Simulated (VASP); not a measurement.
## VASP 6.6.1 run: CsPbF3

INCAR

```
NELECT = 43.9
LASPH = .TRUE.
SIGMA = 0.02
EDIFF = 1E-7
IBRION = -1
LWAVE = .FALSE.
ISIF = 2
ENCUT = 520
LREAL = .FALSE.
ISMEAR = -1
NSW = 0
PREC = Accurate
NBANDS = 30
GGA = PE
NELM = 120
LCHARG = .FALSE.
NELMDL = 0
```

KPOINTS

```
KPOINTS created by Atomic Simulation Environment
0
Gamma
6 6 6
0 0 0
```

POSCAR

```
Cs Pb F
 1.0000000000000000
     4.8343272534134547   -0.0000000000000000    0.0000000000000000
    -0.0000000000000000    4.8343272534134547    0.0000000000000000
     0.0000000000000000    0.0000000000000000    4.8343272534134547
 Cs  Pb  F
   1   1   3
Cartesian
  2.4171636267067274  2.4171636267067274  2.4171636267067274
  0.0000000000000000  0.0000000000000000 -0.0000000000000000
  2.4171636267067274 -0.0000000000000000  0.0000000000000000
 -0.0000000000000000  2.4171636267067274  0.0000000000000000
 -0.0000000000000000  0.0000000000000000  2.4171636267067274
```

The recommended PBE PAW datasets give the neutral cell 44 valence electrons.

Command

```
mpirun -np 1 vasp_std
```

**Question.** How does this run end, and what does it give?

**Answer.** It converged. Results: pressure 0.1 GPa.

OSZICAR

```
N       E                     dE             d eps       ncg     rms          rms(c)
DAV:   1     0.462876005519E+03    0.46288E+03   -0.20925E+04  1200   0.142E+03
DAV:   2     0.244065586755E+02   -0.43847E+03   -0.41179E+03  1338   0.392E+02
DAV:   3    -0.239479326108E+02   -0.48354E+02   -0.47618E+02  1478   0.142E+02
DAV:   4    -0.254809083793E+02   -0.15330E+01   -0.15303E+01  1408   0.287E+01
DAV:   5    -0.255333928757E+02   -0.52484E-01   -0.52472E-01  1514   0.506E+00    0.964E+00
DAV:   6    -0.225605209347E+02    0.29729E+01   -0.10795E+01  1610   0.274E+01    0.321E+00
DAV:   7    -0.226090715456E+02   -0.48551E-01   -0.13543E+00  1316   0.563E+00    0.210E+00
DAV:   8    -0.225906658095E+02    0.18406E-01   -0.20994E-01  1376   0.366E+00    0.615E-01
DAV:   9    -0.225843009182E+02    0.63649E-02   -0.44624E-02  1870   0.142E+00    0.148E-01
DAV:  10    -0.225855723990E+02   -0.12715E-02   -0.34503E-03  1448   0.454E-01    0.385E-02
DAV:  11    -0.225856024783E+02   -0.30079E-04   -0.23839E-04  1626   0.111E-01    0.122E-02
DAV:  12    -0.225856077438E+02   -0.52655E-05   -0.73765E-05  1642   0.545E-02    0.163E-02
DAV:  13    -0.225856044037E+02    0.33401E-05   -0.26987E-05  1770   0.392E-02    0.321E-03
DAV:  14    -0.225856041899E+02    0.21377E-06   -0.24410E-06  1634   0.976E-03    0.136E-03
DAV:  15    -0.225856042265E+02   -0.36600E-07   -0.14443E-07  1076   0.297E-03
   1 F= -.22585604E+02 E0= -.22584848E+02  d E =-.151300E-02
```

Standard output (part)

```
POSCAR found type information on POSCAR CsPbF
 POSCAR found :  3 types and       5 ions
 LDA part: xc-table for (Slater+PW92), standard interpolation
 POSCAR, INCAR and KPOINTS ok, starting setup
 WAVECAR not read
 WARNING: random wavefunctions but no delay for mixing, default for NELMDL
 entering main loop
 the old and the new charge density differ
    0.964E+00
```

The cell is charged and sits in a uniform background.

On sound settings PBE gives a gap of 2.78 eV on its mesh and a pressure of 1.8 GPa for the intended cell.

Cost: the VASP run behind this (5 atoms in its input) took 46 s of wall time on one MPI rank of Intel Xeon Platinum 8488C. The host was shared, so the time is rough.
